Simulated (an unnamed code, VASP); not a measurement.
**TaN in two plane-wave programs**

One calculation is typed for both programs; each brings its own data sets. How far apart do they land? The cell is taken from a series of runs on this material, whose earlier steps may have relaxed, scaled, displaced or heated it; both programs get it as it stands.

Method: plane waves, with VASP 6.6.1 beside it; LDA, in the unnamed code.

### 1. Starting point

The structure is trigonal, space group R-3m (No. 166). The conventional cell has a = 3.013 Å, b = 3.013 Å, c = 7.759 Å, α = 90.00°, β = 90.00°, γ = 120.00°. Nearest to N lie 6 Ta at 2.17 Å. Ta has 6 N at 2.17 Å nearest. Farther neighbours and most contacts between anions are not listed.

### 2. VASP: zone-centre phonons, LDA

Second derivatives magnify differences that forces hide, and they need a tight electronic threshold.

Lines of VASP's logs that name or quote its potential files are left out.

File INCAR:

```
SYSTEM = TaN
PREC = Accurate
ENCUT = 600
EDIFF = 1E-08
NELM = 120
ISMEAR = 1
SIGMA = 0.2
LREAL = .FALSE.
ALGO = Normal
GGA = PW92
NBANDS = 14
LASPH = .TRUE.
LORBIT = 11
LWAVE = .FALSE.
LCHARG = .FALSE.
ISIF = 2
IBRION = 8
GGA_COMPAT = .FALSE.
KPAR = 2
```

File POSCAR:

```
TaN
1.0
    0.0729265280      2.2032584919      2.2032584919
    2.2032584919      0.0729265280      2.2032584919
    2.2032584919      2.2032584919      0.0729265280
N Ta
1 1
Direct
    0.0000000000      0.0000000000      0.0000000000
    0.5000000000      0.5000000000      0.5000000000
```

File KPOINTS:

```
Automatic mesh
0
Gamma
16 16 16
0 0 0
```

PAW data sets: N and Ta_pv (LDA family, release 64).

The run is started by

```
mpirun -np 2 vasp_std
```

Numbers of over 12 decimals in the logs are rounded to 6 here.

Log:

```text
[banner, memory and clock lines left out]
running    2 mpi-ranks, on    1 nodes
 distrk:  each k-point on    1 cores,    2 groups
 distr:  one band on    1 cores,    1 groups

 POSCAR found type information on POSCAR N Ta
 POSCAR found :  2 types and       2 ions
|                                                                             |
|               ----> ADVICE to this user running VASP <----                  |
|                                                                             |
|     You enforced a specific xc type in the INCAR file but a different       |
|     [... a line on the potential file left out ...]
|     I HOPE YOU KNOW WHAT YOU ARE DOING!                                     |
|                                                                             |

 LDA part: xc-table for (Slater(with rela. corr.)+PW92), standard interpolation
 POSCAR, INCAR and KPOINTS ok, starting setup
 FFT: planning ... GRIDC
 FFT: planning ... GRID_SOFT
 FFT: planning ... GRID
 WAVECAR not read
 entering main loop
       N       E                     dE             d eps       ncg     rms          rms(c)
DAV:   1     0.948796265048E+02    0.94880E+02   -0.97754E+03 11676   0.136E+03
DAV:   2    -0.241270067092E+02   -0.11901E+03   -0.11224E+03 14178   0.332E+02
DAV:   3    -0.271612326410E+02   -0.30342E+01   -0.29973E+01 13468   0.474E+01
DAV:   4    -0.271772911608E+02   -0.16059E-01   -0.16050E-01 13734   0.352E+00
DAV:   5    -0.271774055737E+02   -0.11441E-03   -0.11441E-03 13496   0.270E-01    0.262E+01
DAV:   6    -0.242781096312E+02    0.28993E+01   -0.65318E+00 12636   0.284E+01    0.111E+01
DAV:   7    -0.241765874673E+02    0.10152E+00   -0.37804E-01 15132   0.560E+00    0.740E+00
DAV:   8    -0.241387685278E+02    0.37819E-01   -0.12024E-01 14682   0.312E+00    0.124E+00
DAV:   9    -0.241355615174E+02    0.32070E-02   -0.88065E-03 13488   0.822E-01    0.253E-01
DAV:  10    -0.241353985163E+02    0.16300E-03   -0.45345E-04 15540   0.265E-01    0.793E-02
DAV:  11    -0.241353810975E+02    0.17419E-04   -0.40308E-05 12546   0.705E-02    0.143E-02
DAV:  12    -0.241353809436E+02    0.15391E-06   -0.23516E-06 15018   0.150E-02    0.337E-03
DAV:  13    -0.241353809267E+02    0.16854E-07   -0.66971E-08 13362   0.249E-03    0.741E-04
DAV:  14    -0.241353809257E+02    0.10434E-08   -0.30569E-09  9738   0.611E-04
   1 F= -.24135381E+02 E0= -.24135266E+02  d E =-.344975E-03
 Linear response reoptimize wavefunctions to high precision
DAV:   1    -0.241353809252E+02    0.47021E-09   -0.71489E-10  9192   0.284E-04
DAV:   2    -0.241353809252E+02   -0.20691E-10   -0.10689E-10  7434   0.908E-05
 Linear response DOF=           2
 Linear response progress:
  Degree of freedom:   1/  2
       N       E                     dE             d eps       ncg     rms          rms(c)
RMM:   1    -0.233541216755E+00   -0.23354E+00    0.15191E-01 66540   0.300E+00
RMM:   2    -0.229429310630E+00    0.41119E-02   -0.43569E-03 52651   0.506E-01    0.161E-01
RMM:   3    -0.230299486287E+00   -0.87018E-03   -0.94088E-04 47477   0.188E-01    0.814E-02
RMM:   4    -0.231691469019E+00   -0.13920E-02   -0.48348E-04 48332   0.131E-01    0.221E-02
RMM:   5    -0.231795440385E+00   -0.10397E-03   -0.20028E-05 55724   0.325E-02    0.309E-03
RMM:   6    -0.231800323538E+00   -0.48832E-05   -0.17731E-06 55421   0.734E-03    0.767E-04
RMM:   7    -0.231791594290E+00    0.87292E-05   -0.18491E-07 55468   0.199E-03    0.350E-04
RMM:   8    -0.231793610299E+00   -0.20160E-05   -0.21707E-08 59923   0.677E-04    0.935E-05
RMM:   9    -0.231793042067E+00    0.56823E-06   -0.71625E-09 57864   0.232E-04    0.253E-05
RMM:  10    -0.231792879014E+00    0.16305E-06   -0.22054E-10 62838   0.792E-05    0.129E-05
RMM:  11    -0.231792903766E+00   -0.24753E-07    0.18137E-08 58264   0.278E-05    0.502E-06
RMM:  12    -0.231792934644E+00   -0.30877E-07    0.21832E-08 57779   0.128E-05    0.272E-06
RMM:  13    -0.231792930975E+00    0.36690E-08    0.23252E-08 43037   0.763E-06    0.857E-07
 first order change of Fermi-energy  -0.85721E-04
 force on displaced ion       1 direction 1 :  -9.464  -0.455  -0.455
 Linear response progress:
  Degree of freedom:   2/  2
       N       E                     dE             d eps       ncg     rms          rms(c)
RMM:   1    -0.133997039771E+00   -0.13400E+00    0.11357E+01 31960   0.239E+01
RMM:   2    -0.162789245113E+00   -0.28792E-01   -0.27518E-02 48742   0.146E+00    0.111E-01
RMM:   3    -0.162150274844E+00    0.63897E-03   -0.21072E-03 57137   0.286E-01    0.511E-02
RMM:   4    -0.161717414270E+00    0.43286E-03   -0.16901E-04 62081   0.868E-02    0.187E-02
RMM:   5    -0.161545559506E+00    0.17185E-03   -0.16988E-05 62345   0.242E-02    0.485E-03
RMM:   6    -0.161533439854E+00    0.12120E-04   -0.24846E-06 59504   0.867E-03    0.831E-04
RMM:   7    -0.161531691797E+00    0.17481E-05   -0.63728E-07 62982   0.248E-03    0.292E-04
RMM:   8    -0.161533454364E+00   -0.17626E-05   -0.15572E-07 66259   0.860E-04    0.802E-05
RMM:   9    -0.161534325628E+00   -0.87126E-06   -0.26110E-07 61996   0.339E-04    0.366E-05
RMM:  10    -0.161534679386E+00   -0.35376E-06   -0.19553E-07 59485   0.198E-04    0.823E-06
RMM:  11    -0.161534705594E+00   -0.26208E-07   -0.12502E-07 68531   0.899E-05    0.416E-06
RMM:  12    -0.161534711855E+00   -0.62613E-08   -0.62867E-08 62718   0.460E-05    0.846E-07
 first order change of Fermi-energy   0.31024E-03
 force on displaced ion       2 direction 1 :  -9.462  -0.456  -0.456
 Linear response finished
```

Parts of OUTCAR (step 2):

```text
ion  position               nearest neighbor table
   1  0.000  0.000  0.000-   2 2.17   2 2.17   2 2.17   2 2.17   2 2.17   2 2.17
   2  0.500  0.500  0.500-   1 2.17   1 2.17   1 2.17   1 2.17   1 2.17   1 2.17

  LATTYP: Found a trigonal (rhomboedric) cell.
 ALAT       =     3.1167313395
 COS(alpha) =     0.5328075332

 Subroutine GETGRP returns: Found 12 space group operations
 (whereof 12 operations were pure point group operations)

The static configuration has the point symmetry D_3d.

 Found    417 irreducible k-points:

   k-points           NKPTS =    417   k-points in BZ     NKDIM =    417   number of bands    NBANDS=     14

   dimension x,y,z NGX =    28 NGY =   28 NGZ =   28
   dimension x,y,z NGXF=    56 NGYF=   56 NGZF=   56

   ENCUT  =  600.0 eV  44.10 Ry    6.64 a.u.   6.22  6.22  6.22*2*pi/ulx,y,z

   NELECT =      16.0000    total number of electrons

 k-points in reciprocal lattice and weights: Automatic mesh
   0.00000000  0.00000000  0.00000000       0.000
   0.06250000  0.00000000  0.00000000       0.001
   0.12500000  0.00000000  0.00000000       0.001
   0.18750000  0.00000000 -0.00000000       0.001
   0.25000000  0.00000000  0.00000000       0.001
   0.31250000  0.00000000  0.00000000       0.001
   0.37500000  0.00000000 -0.00000000       0.001
   0.43750000  0.00000000 -0.00000000       0.001
   0.50000000  0.00000000  0.00000000       0.001
[...]
-0.43750000  0.50000000  0.43750000       0.001
   0.50000000  0.50000000  0.50000000       0.000

 average (electrostatic) potential at core
       1 -60.5263       2 -34.6502

  Total        0.7605411      0.7605411      0.7605411     -0.2617350     -0.2617350     -0.2617350
  in kB       59.9397075     59.9397075     59.9397075    -20.6278437    -20.6278437    -20.6278437
  external PRESSURE =      59.9397075 kB  Pullay stress =       0.0000000 kB

  energy-cutoff  :      600.00
  volume of cell :       20.33
      direct lattice vectors                 reciprocal lattice vectors
     0.072926528  2.203258492  2.203258492    -0.238526268  0.230884142  0.230884142
     2.203258492  0.072926528  2.203258492     0.230884142 -0.238526268  0.230884142
     2.203258492  2.203258492  0.072926528     0.230884142  0.230884142 -0.238526268

 POSITION                                       TOTAL-FORCE (eV/Angst)
 -----------------------------------------------------------------------------------
      0.00000      0.00000      0.00000        -0.000000      0.000000      0.000000
      2.23972      2.23972      2.23972         0.000000     -0.000000     -0.000000
 -----------------------------------------------------------------------------------
    total drift:                                0.000000      0.000000      0.000000

 Eigenvectors and eigenvalues of the dynamical matrix
 ----------------------------------------------------

   1 f  =   13.967282 THz    87.759022 2PiTHz  465.898385 cm-1    57.764012 meV
             X         Y         Z           dx          dy          dz
      0.000000  0.000000  0.000000     0.556231    0.556231    0.556231
      2.239722  2.239722  2.239722    -0.154726   -0.154726   -0.154726

   2 f  =   13.016278 THz    81.783688 2PiTHz  434.176305 cm-1    53.830977 meV
             X         Y         Z           dx          dy          dz
      0.000000  0.000000  0.000000     0.393319    0.393319   -0.786638
      2.239722  2.239722  2.239722    -0.109394   -0.109394    0.218787

   3 f  =   13.016278 THz    81.783688 2PiTHz  434.176305 cm-1    53.830977 meV
             X         Y         Z           dx          dy          dz
      0.000000  0.000000  0.000000     0.681248   -0.681248   -0.000000
      2.239722  2.239722  2.239722    -0.189475    0.189475    0.000000

   4 f/i=    0.000038 THz     0.000241 2PiTHz    0.001279 cm-1     0.000159 meV
             X         Y         Z           dx          dy          dz
      0.000000  0.000000  0.000000     0.154726    0.154726    0.154726
      2.239722  2.239722  2.239722     0.556231    0.556231    0.556231

   5 f/i=    0.000432 THz     0.002712 2PiTHz    0.014396 cm-1     0.001785 meV
             X         Y         Z           dx          dy          dz
      0.000000  0.000000  0.000000     0.132905   -0.216962    0.084056
      2.239722  2.239722  2.239722     0.477855   -0.780075    0.302220

   6 f/i=    0.000432 THz     0.002712 2PiTHz    0.014396 cm-1     0.001785 meV
             X         Y         Z           dx          dy          dz
      0.000000  0.000000  0.000000     0.173793    0.028203   -0.201996
      2.239722  2.239722  2.239722     0.624863    0.101403   -0.726266

 ELASTIC MODULI CONTR FROM IONIC RELAXATION (kBar)
 Direction    XX          YY          ZZ          XY          YZ          ZX
 --------------------------------------------------------------------------------
 XX           0.0000      0.0000      0.0000      0.0000      0.0000      0.0000
 YY           0.0000      0.0000      0.0000      0.0000      0.0000      0.0000
 ZZ           0.0000      0.0000      0.0000      0.0000      0.0000      0.0000
 XY           0.0000      0.0000      0.0000      0.0000      0.0000      0.0000
 YZ           0.0000      0.0000      0.0000      0.0000      0.0000      0.0000
 ZX           0.0000      0.0000      0.0000      0.0000      0.0000      0.0000
 --------------------------------------------------------------------------------
```

### 3. The unnamed code: zone-centre phonons, LDA

The unnamed code runs on its PAW soft_1 files.

The same cell, functional (in two slightly different forms), mesh and smearing now go to the unnamed code, which takes its cutoff from its data sets.

File input.yaml:

```yaml
crystal:
  lattice:
    - [0.072926528, 2.2032584919, 2.2032584919]
    - [2.2032584919, 0.072926528, 2.2032584919]
    - [2.2032584919, 2.2032584919, 0.072926528]
  atoms:
    - { symbol: "N", position: [0.0, 0.0, 0.0] }
    - { symbol: Ta, position: [0.5, 0.5, 0.5] }
kpoints:
  mp_grid: { grid: [16, 16, 16] }
hamiltonian:
  xc: lda
  pseudopotentials: { kind: paw, paw: { folder: soft_1 }, xc_functional: pbe }
scf:
  occupations: { method: methfessel_paxton, width: 0.2 }
output:
  eigenvalues: true
phonons:
  method: dfpt
```

The run is started by

```
dft run input.yaml --threads 4 --pin off --max-ram 10240MiB --backend cpu --events-out ev --progress --plain --runs-dir out
```

Log:

```text
Engine: dft, aarch64-unknown-linux-gnu
Pseudopotentials: kind: paw
Pseudopotential: N, paw, valence charge 5, recommended cutoff 420 eV (normal), soft_1/N.paw
Pseudopotential: Ta, paw, valence charge 13, recommended cutoff 420 eV (normal), soft_1/Ta.paw
Functional definition: SPW92
  exchange = slater_x
  correlation = pw_c
Crystal: 2 atoms, lattice volume = 20.329 Å³
Basis set: ecut = 420 eV, 387 PW (Γ), exchange–correlation on 48×48×48 points (8 copies of the dense FFT grid, shifted against one another)
Bands: 13, of which v1, the nominal top of the filled ones, is band 9 counted from 1 (8 counted from 0)
Symmetry: 12 space group operations
k-points: 1098 of 4096 (irreducible under 2 space group operations, time reversal used)
Non-local potential: N, projectors of the file, l = 0: 2, l = 1: 2, l = 2: 1
Non-local potential: Ta, projectors of the file, l = 0: 3, l = 1: 2, l = 2: 2, l = 3: 1
PAW form: soft (Blöchl's): semilocal exchange-correlation on the pseudo side does not see the compensation charge
PAW frozen core: N, regenerated for the run's functional, and the local potential with it (the file was generated under x = pbe(κ = 0.804, μ = 0.219515), c = pbe(β = 0.066725))
PAW frozen core: Ta, regenerated for the run's functional, and the local potential with it (the file was generated under x = pbe(κ = 0.804, μ = 0.219515), c = pbe(β = 0.066725))
PAW one-centre angular grid: N, 110 points (default); XC on 64 Gauss nodes
PAW one-centre angular grid: Ta, 590 points (default); XC on 64 Gauss nodes
Initial density: superposition of atomic densities (chi_scale 0.1, normalization cell, long waves kept (reshape's long-wave potential 0.00 eV rms))
Initial wavefunctions: pseudopotential atomic-orbital guess
Functional: x = slater, c = lda
SCF iter   1: F=—  HF=-10059.587424 eV  |F-HF|=—  |Δ(HF+E_count)|=         —  Δρ=5.26e-2  dr2=5.79e-1  ethr=3.10e-3  ⟨swp⟩=5.0  Hψ=152714  notcnv=0
automatic band count: the SCF goes on with 17 bands, as 13 were too few: the levels above may hold too much charge
preconditioner: auto → none  [metal: Δε(μ)=0.010 eV  Ē_g=16.345 eV  σ=0.200 eV  W_gap=0.04  n_scr=8 (ndim 8)  ℏωp=26.0 eV  f_vac=0.000  D(μ)=0.71/eV (n_scr^D=2)  sad-step TF]
SCF iter   2: F=—  HF=-10059.532621 eV  |F-HF|=—  |Δ(HF+E_count)|=   5.48e-2  S|Δr|=    0.00e0  Δρ=3.69e-2  dr2=3.15e-1  ethr=3.10e-3  ⟨swp⟩=1.0  Hψ=27450  notcnv=0
SCF iter   3: F=—  HF=-10059.454020 eV  |F-HF|=—  |Δ(HF+E_count)|=   7.86e-2  S|Δr|=    0.00e0  Δρ=3.00e-3  dr2=4.87e-4  ethr=1.75e-3  ⟨swp⟩=2.4  Hψ=24915  notcnv=0
SCF iter   4: F=—  HF=-10059.454071 eV  |F-HF|=—  |Δ(HF+E_count)|=   5.06e-5  S|Δr|=    0.00e0  Δρ=6.71e-4  dr2=1.13e-4  ethr=2.70e-6  ⟨swp⟩=2.5  Hψ=34508  notcnv=0  defer=1739
SCF iter   5: F=—  HF=-10059.454042 eV  |F-HF|=—  |Δ(HF+E_count)|=   2.82e-5  S|Δr|=    0.00e0  Δρ=8.00e-5  dr2=1.22e-6  ethr=6.25e-7  ⟨swp⟩=2.6  Hψ=23128  notcnv=0  defer=1739
SCF iter   6: F=—  HF=-10059.454042 eV  |F-HF|=—  |Δ(HF+E_count)|=   8.49e-7  S|Δr|=    0.00e0  Δρ=1.03e-5  dr2=7.37e-9  ethr=6.78e-9  ⟨swp⟩=2.3  Hψ=23454  notcnv=0  defer=1913
SCF iter   7: F=—  HF=-10059.454042 eV  |F-HF|=—  |Δ(HF+E_count)|=   1.56e-9  S|Δr|=    0.00e0  Δρ=1.58e-6  dr2=1.46e-10  ethr=4.09e-11  ⟨swp⟩=2.3  Hψ=25133  notcnv=0  defer=1921
SCF iter   8: F=-10059.454042 eV  HF=-10059.454042 eV  |F-HF|=5.46e-12  |Δ(HF+E_count)|=  5.82e-11  S|Δr|=    0.00e0  Δρ=1.91e-7  dr2=3.75e-12  ethr=1.00e-12  ⟨swp⟩=9.8  Hψ=85927  notcnv=0
SCF 1 converged in 8 iterations: F = -10059.454042 eV  dr2 = 3.75e-12
  greatest PAW one-centre occupation: 0.999 electrons in one spin orbital (limit 2), on the Ta atom at site 1 (counted from 0), in its partial waves of l = 0
DFPT response loops at Γ: preconditioner auto → Kerker (q_TF=auto, 2.674 Å⁻¹) (partly filled bands, converged f_vac=0.000); β = 1.00, the filter's whole step (`scf.mixing.beta` (0.50) is not read by the response loops under this deck's `scf.mixing.preconditioner`; to damp them name `kerker` or `kerker_dos`, under which they read `scf.mixing.beta`, and type it under 1.00, their step now; both keys bind the ground state too); Broyden in place of MSR1
SCF converged after 8 iterations
Stability not checked: this state was not tested for a lower state beside it, because cold or Methfessel-Paxton smearing, or corrected tetrahedra, fill the levels in a way that the test cannot read (fill_not_monotonic; see scf.lower_state_search)
Free energy (F): -10059.454042 eV
Harris-Foulkes:  -10059.454042 eV  (|F-HF|=5.46e-12)
Internal energy: -10059.453814 eV  (E = F + TS)
E sigma→0 (E₀):  -10059.453985 eV
Entropy (-TS):   -0.000228 eV (-0.114 meV/atom)
Fermi energy:    22.234061 eV
--- Per-component energies (eV) ---
  E_band       = -34.556459
  E_kinetic    = 528.409947
  E_local      = -544.394366  (includes V_loc(G=0)·N_el)
  E_nonlocal   = 30.565081
  E_hartree    = 196.046642
  E_xc         = -379.795295
  E_vxc        = -312.178912  (∫ρ·V_xc dr)
  E_paw        = -8176.971994  (= ΣΔE_a)
  E_vpaw       = -129.052342  (= ΣTr[D̂ρ^β])
  E_aug_tail   = 0.000886  (compensation charges beyond the density's cutoff)
  E_ewald      = -1713.653758
  E_core_change = 0.339041  (= ΣΔE_core)
  E_smearing   = -0.000228  (= −TS)
  E_closure    = 0.000000  (closes the sum)
  Σ components = -10059.454042   (vs F -10059.454042, Δ=0.00e0)
--- Band table (eV; the first three rows and the last of 1098) ---
  k-point 0: bands = [... 5 lower, 18.1606, 18.4690, 18.4690, 19.4419, 20.2679, 20.2679, 22.3382, 22.3382, ... 4 higher]
  k-point 1: bands = [... 5 lower, 17.7669, 17.9590, 18.1173, 19.6486, 20.4150, 20.4577, 22.7641, 22.7708, ... 4 higher]
  k-point 2: bands = [... 5 lower, 16.8710, 17.0175, 17.3817, 20.0721, 20.7494, 20.7972, 23.7937, 23.7959, ... 4 higher]
  k-point 1097: bands = [... 5 lower, 11.5193, 14.7106, 14.7106, 24.0077, 24.0077, 24.1077, 26.5049, 29.9311, ... 4 higher]
--- Phonons (Γ-DFPT): 2 representative perturbations + reference, on 1098 of 4096 k-points (Σ response iterations 6) ---
  k mesh reduced under 2 symmetry operations, with k and −k counted as one. Each operation leaves every solved perturbation unchanged. A smaller set is not used because it would not reduce the number of displacements times k-points to solve
  ASR residual: 1.066e-4 → 0.000e0 eV/Å²; symmetrization residual: 7.321e-7 eV/Å²
  ASR residual per site (eV/Å²): 6.79e-5 1.07e-4
  Γ frequencies (cm⁻¹): 0.00 0.00 0.00 432.45 432.45 463.96
  non-analytic LO–TO correction: not included (Born effective charges unavailable; polar crystals: no LO–TO splitting at Γ)
```

Wall time 24 s (4 threads of Arm Neoverse V1, shared host); peak memory 1.1 GiB.

### 4. Differences

Known differences besides the potentials themselves: the data sets hold 18 valence electrons in the unnamed code (on its PAW soft_1 files) and 16 in VASP; the cutoff is 420 eV in the unnamed code and 600 eV in VASP; VASP's log shows a relativistic correction to its local exchange, the unnamed code's none. Total energies have different zeros and are not compared.

Compared:

```
                  quantity  unnamed  VASP  difference
optical mode 1 to 2 (cm⁻¹)   432.4  434.2     -0.40 %
     optical mode 3 (cm⁻¹)   464.0  465.9     -0.42 %
```

Modes are paired by rising frequency, not by their patterns, so a pair may set unlike modes beside each other; they are those without the splitting of longitudinal modes.

### 5. What came out

```json
{
  "r.m.s. difference of the optical zone-centre modes, each program's sorted by frequency (zone-centre phonons, LDA)": "1.8 cm⁻¹"
}
```

In words: The r.m.s. difference of the optical zone-centre modes, each program's sorted by frequency is 1.8 cm⁻¹ (zone-centre phonons, LDA). The data sets hold unlike numbers of valence electrons (18 in the unnamed code and 16 in VASP), so part of the differences may come from the potentials. How closely two codes agree says nothing of how well the functional describes the real material.

[Lines on the potential files, build, host, timing and source positions are cut from VASP's logs without a mark.]

[Logs are printed without paths, hosts, clocks, repeated set-up lines and the standing remarks that a program may print on its own settings, such as how far it seeks lower states.]

[Hosts, paths, dates, database ids (printed as entryN), source tags and the programs' standing remarks are cut or masked in the printed files.]

[VASP runs that did not converge can be left out without a line of their own.]
